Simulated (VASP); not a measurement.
# CuSi11HN16 (a cell with a defect) in VASP: a series of runs

The runs below take CuSi11HN16 (a cell with a defect) through single point, with PBE, r2SCANh.

All numbers are computed with VASP 6.6.1; they aren't measurements. Logs are shortened: lines on timing, memory, paths and dates and some standing lists are left out, and cuts for length are marked.

## 1. The cell of the first run

The cell holds a defect, 29 atoms: a = 7.663 Å, b = 7.663 Å, c = 5.852 Å, α = 90.00°, β = 90.00°, γ = 120.00°.

## 2. Single point, PBE, collinear spin

INCAR reads:

```
PREC = Accurate ; ENCUT = 520
EDIFF = 1E-6 ; ISMEAR = 0
SIGMA = 0.01 ; LREAL = False
LASPH = True ; NELM = 200
ALGO = Normal ; ISIF = 2
LWAVE = False ; LCHARG = False
ISPIN = 2 ; MAGMOM = 0 0 0 0 0 0 0 0 0 0 0 0.02 0 0 0 0 0.11 0 0 0.01 0 0 0.13 0 0.09 0 0 0.46 0
LORBIT = 11 ; NUPDOWN = 1.0
LMAXMIX = 4 ; GGA = PE
NBANDS = 92 ; NELECT = 137.0
GGA_COMPAT = False
```

KPOINTS reads:

```
Automatic mesh
0
Gamma
  1 1 1
  0.25 0.25 0.25
```

POSCAR reads:

```
CuSi11HN16
1.0
    7.6633883300      0.0000000000      0.0000000000
   -3.8316941700      6.6366889800      0.0000000000
    0.0000000000      0.0000000000      5.8522780000
Si N Cu H
11 16 1 1
Direct
    0.2310993400      0.8249884700      0.3750000000
    0.4061108600      0.2310993400      0.1250000000
    0.8249884700      0.5938891400      0.1250000000
    0.1750115300      0.4061108600      0.3750000000
    0.5938891400      0.7689006600      0.3750000000
    0.7689006600      0.1750115300      0.1250000000
    0.2310993400      0.8249884700      0.8750000000
    0.8249884700      0.5938891400      0.6250000000
    0.1750115300      0.4061108600      0.8750000000
    0.5938891400      0.7689006600      0.8750000000
    0.7689006600      0.1750115300      0.6250000000
    0.3333333300      0.6666666700      0.3750000000
    0.6666666700      0.3333333300      0.1250000000
    0.9691753800      0.6699950300      0.3750000000
    0.2991803500      0.9691753800      0.1250000000
    0.6699950300      0.7008196500      0.1250000000
    0.3300049700      0.2991803500      0.3750000000
    0.0308246200      0.3300049700      0.1250000000
    0.7008196500      0.0308246200      0.3750000000
    0.3333333300      0.6666666700      0.8750000000
    0.6666666700      0.3333333300      0.6250000000
    0.9691753800      0.6699950300      0.8750000000
    0.2991803500      0.9691753800      0.6250000000
    0.6699950300      0.7008196500      0.6250000000
    0.3300049700      0.2991803500      0.8750000000
    0.0308246200      0.3300049700      0.6250000000
    0.7008196500      0.0308246200      0.8750000000
    0.4061108600      0.2310993400      0.6250000000
    0.8218740000      0.3942480000      0.6250000000
```

Potentials or basis: VASP PAW PBE potentials, release 64 (Si, N, Cu, H).

Started as:

```bash
$ cat potpaw_PBE.64/Si/POTCAR potpaw_PBE.64/N/POTCAR potpaw_PBE.64/Cu/POTCAR potpaw_PBE.64/H/POTCAR > POTCAR
$ mpirun -np 1 vasp_std > vasp.out
```

OUTCAR:

```text
PREC = Accurate
   ENCUT = 520
   EDIFF = 1E-6
   ISMEAR = 0
   LREAL = False
   LASPH = True
   NELM = 200
   ISIF = 2
   ISPIN = 2
   LORBIT = 11
   NUPDOWN = 1.0
   GGA = PE
   NELECT = 137.0

 ion  position               nearest neighbor table
   1  0.231  0.825  0.375-  12 1.74  14 1.75  15 1.75  23 1.75   7 2.93   7 2.93   5 3.02   4 3.02
                             8 3.07   3 3.07   2 3.07
   2  0.406  0.231  0.125-  13 1.74  15 1.75  17 1.75  25 1.75  28 2.93  28 2.93   6 3.02   3 3.02
                             4 3.07   9 3.07   7 3.07   1 3.07
   3  0.825  0.594  0.125-  13 1.74  16 1.75  14 1.75  22 1.75   8 2.93   8 2.93   2 3.02   6 3.02
                            10 3.07   5 3.07   7 3.07   1 3.07
   4  0.175  0.406  0.375-  12 1.74  17 1.75  18 1.75  26 1.75   9 2.93   9 2.93   5 3.02   1 3.02
                             2 3.07  11 3.07   6 3.07
   5  0.594  0.769  0.375-  12 1.74  19 1.75  16 1.75  24 1.75  10 2.93  10 2.93   1 3.02   4 3.02
                             3 3.07   8 3.07  11 3.07   6 3.07
   6  0.769  0.175  0.125-  13 1.74  18 1.75  19 1.75  27 1.75  11 2.93  11 2.93   2 3.02   3 3.02
                             4 3.07   9 3.07   5 3.07  10 3.07
   7  0.231  0.825  0.875-  20 1.74  22 1.75  15 1.75  23 1.75   1 2.93   1 2.93  10 3.02   9 3.02
                             8 3.07   3 3.07   2 3.07
   8  0.825  0.594  0.625-  29 1.52  21 1.74  24 1.75  14 1.75  22 1.75   3 2.93   3 2.93  11 3.02
                            10 3.07   5 3.07   1 3.07   7 3.07
   9  0.175  0.406  0.875-  20 1.74  25 1.75  18 1.75  26 1.75   4 2.93   4 2.93  10 3.02   7 3.02
                             2 3.07  11 3.07   6 3.07
  10  0.594  0.769  0.875-  20 1.74  27 1.75  24 1.75  16 1.75   5 2.93   5 2.93   7 3.02   9 3.02
                             3 3.07   8 3.07  11 3.07   6 3.07
  11  0.769  0.175  0.625-  29 1.52  21 1.74  26 1.75  27 1.75  19 1.75   6 2.93   6 2.93   8 3.02
                             4 3.07   9 3.07   5 3.07  10 3.07
  12  0.333  0.667  0.375-   1 1.74   4 1.74   5 1.74
  13  0.667  0.333  0.125-   6 1.74   3 1.74   2 1.74
  14  0.969  0.670  0.375-   1 1.75   3 1.75   8 1.75
  15  0.299  0.969  0.125-   2 1.75   1 1.75   7 1.75
  16  0.670  0.701  0.125-   3 1.75   5 1.75  10 1.75
  17  0.330  0.299  0.375-   4 1.75   2 1.75  28 1.75
  18  0.031  0.330  0.125-   6 1.75   4 1.75   9 1.75
  19  0.701  0.031  0.375-   5 1.75   6 1.75  11 1.75
  20  0.333  0.667  0.875-   7 1.74   9 1.74  10 1.74
  21  0.667  0.333  0.625-  29 1.04  11 1.74   8 1.74  28 1.74
  22  0.969  0.670  0.875-   7 1.75   3 1.75   8 1.75
  23  0.299  0.969  0.625-  28 1.75   7 1.75   1 1.75
  24  0.670  0.701  0.625-   8 1.75   5 1.75  10 1.75
  25  0.330  0.299  0.875-   9 1.75   2 1.75  28 1.75
  26  0.031  0.330  0.625-  11 1.75   9 1.75   4 1.75
  27  0.701  0.031  0.875-  10 1.75   6 1.75  11 1.75
  28  0.406  0.231  0.625-  21 1.74  23 1.75  17 1.75  25 1.75   2 2.93   2 2.93
  29  0.822  0.394  0.625-  21 1.04   8 1.52  11 1.52

  LATTYP: Found a hexagonal cell.
 ALAT       =     7.6633883300
 C/A-ratio  =     0.7636671597

  Lattice vectors:

 A1 = (   7.6633883300,   0.0000000000,   0.0000000000)
 A2 = (  -3.8316941700,   6.6366889800,   0.0000000000)
 A3 = (   0.0000000000,   0.0000000000,   5.8522780000)

[... 232 lines left out ...]

 spin component 1

 k-point     1 :       0.2500    0.2500    0.2500
  band No.  band energies     occupation
      1     -12.8206      1.00000
      2     -11.0655      1.00000
      3     -10.6106      1.00000
      4     -10.3415      1.00000
      5      -9.8929      1.00000
      6      -9.6559      1.00000
[... 487 lines left out ...]
     79      12.5875      0.00000
     80      12.7028      0.00000
 Fermi energy:         7.7044568068

 spin component 2

 k-point     1 :       0.2500    0.2500    0.2500
  band No.  band energies     occupation
      1     -12.8047      1.00000
      2     -11.0582      1.00000
      3     -10.6012      1.00000
      4     -10.3254      1.00000
      5      -9.8868      1.00000
      6      -9.6455      1.00000
[... 487 lines left out ...]
     79      12.5995      0.00000
     80      12.7337      0.00000
 [bands above 80 left out]

------------------------ aborting loop because EDIFF is reached ----------------------------------------

  FORCE on cell =-STRESS in cart. coord.  units (eV):
  Direction    XX          YY          ZZ          XY          YZ          ZX
  --------------------------------------------------------------------------------------
  -------------------------------------------------------------------------------------
  Total       26.2357437     32.3040011     20.2302617     -0.7275314     -0.0000607     -0.0001282
  in kB      141.2234169    173.8880156    108.8967295     -3.9162021     -0.0003270     -0.0006903
  external PRESSURE =     141.3360540 kB  Pullay stress =       0.0000000 kB

 VOLUME and BASIS-vectors are now :
 -----------------------------------------------------------------------------
  energy-cutoff  :      520.00
  volume of cell :      297.64
      direct lattice vectors                 reciprocal lattice vectors
     7.663388330  0.000000000  0.000000000     0.130490582  0.075338772  0.000000000
    -3.831694170  6.636688980  0.000000000     0.000000000  0.150677545  0.000000000
     0.000000000  0.000000000  5.852278000     0.000000000  0.000000000  0.170873632

 POSITION                                       TOTAL-FORCE (eV/Angst)
 -----------------------------------------------------------------------------------
     -1.39010      5.47519      2.19460         0.153096      1.293768      1.141842
      2.22668      1.53373      0.73153        -2.316743      0.755387     -0.000092
      4.04661      3.94146      0.73153        -0.128550     -0.369438     -0.000004
     -0.21491      2.69523      2.19460         2.255748     -0.760166     -0.636347
      1.60501      5.10295      2.19460        -0.354894     -0.594746      0.066082
      5.22179      1.16150      0.73153         0.035444      0.594224     -0.000007
[... 21 lines left out ...]
      2.22668      1.53373      3.65767        -1.499393     -0.356917     -0.000047
      4.78770      2.61650      3.65767         2.526857      1.119173      0.000005
 -----------------------------------------------------------------------------------
    total drift:                               -0.000115      0.000271      0.000016

  FREE ENERGIE OF THE ION-ELECTRON SYSTEM (eV)
  ---------------------------------------------------
  free  energy   TOTEN  =      -212.7475785067 eV

  energy  without entropy=     -212.7475785067  energy(sigma->0) =     -212.74757851

 total charge

# of ion       s       p       d       tot
------------------------------------------
    1        0.681   0.971   0.000   1.652
    2        0.677   0.970   0.000   1.648
    3        0.678   0.969   0.000   1.646
    4        0.678   0.968   0.000   1.647
    5        0.675   0.963   0.000   1.638
    6        0.676   0.969   0.000   1.645
[... 21 lines left out ...]
   28        0.573   0.862   9.236  10.672
   29        0.695   0.144   0.000   0.839
--------------------------------------------------
tot         28.390  54.952   9.236  92.578

 magnetization (x)

# of ion       s       p       d       tot
------------------------------------------
    1        0.001   0.003   0.000   0.004
    2        0.001  -0.001   0.000  -0.000
    3        0.000   0.000   0.000   0.000
    4        0.001   0.003   0.000   0.004
    5       -0.000  -0.000   0.000  -0.000
    6        0.000  -0.000   0.000  -0.000
[... 21 lines left out ...]
   28       -0.000   0.051   0.417   0.468
   29       -0.001   0.001   0.000  -0.000
--------------------------------------------------
tot          0.030   0.377   0.417   0.823
```

OSZICAR:

```text
N       E                     dE             d eps       ncg     rms          rms(c)
DAV:   1     0.114637129244E+04    0.11464E+04   -0.62059E+04  2208   0.146E+03
DAV:   2    -0.836780846322E+02   -0.12300E+04   -0.11248E+04  2568   0.373E+02
DAV:   3    -0.240838462816E+03   -0.15716E+03   -0.15366E+03  2760   0.144E+02
[... 13 lines left out ...]
DAV:  17    -0.212747566639E+03   -0.80910E-05   -0.67859E-05  3208   0.733E-02    0.185E-02
DAV:  18    -0.212747573541E+03   -0.69026E-05   -0.27673E-05  3048   0.360E-02    0.991E-03
DAV:  19    -0.212747576832E+03   -0.32906E-05   -0.75328E-06  2816   0.153E-02    0.451E-03
DAV:  20    -0.212747578045E+03   -0.12132E-05   -0.14856E-06  1904   0.792E-03    0.239E-03
DAV:  21    -0.212747578507E+03   -0.46166E-06   -0.77492E-07  1744   0.476E-03
   1 F= -.21274758E+03 E0= -.21274758E+03  d E =-.384456E-19  mag=     1.0000
```

stdout:

```text
POSCAR found type information on POSCAR SiN CuH
 POSCAR found :  4 types and      29 ions
 scaLAPACK will be used
 -----------------------------------------------------------------------------
|                                                                             |
|                                                                             |
|     You have a (more or less) 'large supercell' and for larger cells it     |
|     might be more efficient to use real-space projection operators.         |
|     Therefore, try LREAL= Auto in the INCAR file.                           |
|     Mind: For very accurate calculation, you might also keep the            |
|     reciprocal projection scheme (i.e. LREAL=.FALSE.).                      |
|                                                                             |
 -----------------------------------------------------------------------------

 LDA part: xc-table for (Slater+PW92), standard interpolation
 POSCAR, INCAR and KPOINTS ok, starting setup
 FFT: planning ... GRIDC
 FFT: planning ... GRID_SOFT
 FFT: planning ... GRID
 WAVECAR not read
 entering main loop
 the old and the new charge density differ
 old charge density:   136.00000 new  137.00000
    0.438E+01
```

It took 6.9 min on 1 thread of Intel Xeon 6975P-C (Granite Rapids), shared host; peak memory 0.67 GiB.

What came out:

* Free energy: -212.7476 eV
* Largest force: 5.254 eV/Å
* Net moment: 1.00 μB per cell
* Site moments: Si +0.00, -0.00 (each value once); N +0.01, +0.00, +0.10, -0.00, +0.11 (each value once); Cu +0.47; H -0.00 μB
* Valence electrons inside the program's atomic spheres: Si 1.65, 1.64, 1.67, 1.66 (each value once); N 3.95, 3.94, 3.88, 3.98, 3.87 (each value once); Cu 10.67; H 0.84

Forces in eV/Å, atoms in the order of the input:
```
Si   0.153  1.294  1.142
Si  -2.317  0.755  0.000
Si  -0.129 -0.369  0.000
Si   2.256 -0.760 -0.636
Si  -0.355 -0.595  0.066
Si   0.035  0.594  0.000
Si   0.153  1.294 -1.142
Si  -2.103  3.696  0.000
Si   2.256 -0.760  0.636
Si  -0.355 -0.595 -0.066
Si   0.944 -4.016  0.000
N   -0.049  0.090 -0.090
N    0.637  0.064  0.000
N   -0.412 -0.435 -0.207
N    0.241 -0.760  0.000
N    0.229  0.383  0.000
N   -2.395  1.375 -4.469
N   -1.285 -0.106  0.000
N    0.091  0.050  0.072
N   -0.049  0.090  0.090
N    4.058  1.777  0.000
N   -0.412 -0.435  0.207
N    0.601 -5.009  0.000
N    0.261  0.328  0.000
N   -2.395  1.376  4.469
N   -0.778 -0.139  0.000
N    0.091  0.050 -0.072
Cu  -1.499 -0.357  0.000
H    2.527  1.119  0.000
```

Caveat: the k points lie up to 1.07 Å⁻¹ apart; the cell carries a net charge on a neutralising background, which shifts energy and pressure; the cell is charged against a uniform background, so pressure and absolute levels hang on convention; the total moment is fixed, so each spin has its own Fermi level.

(Continued in part 2 of 2.)
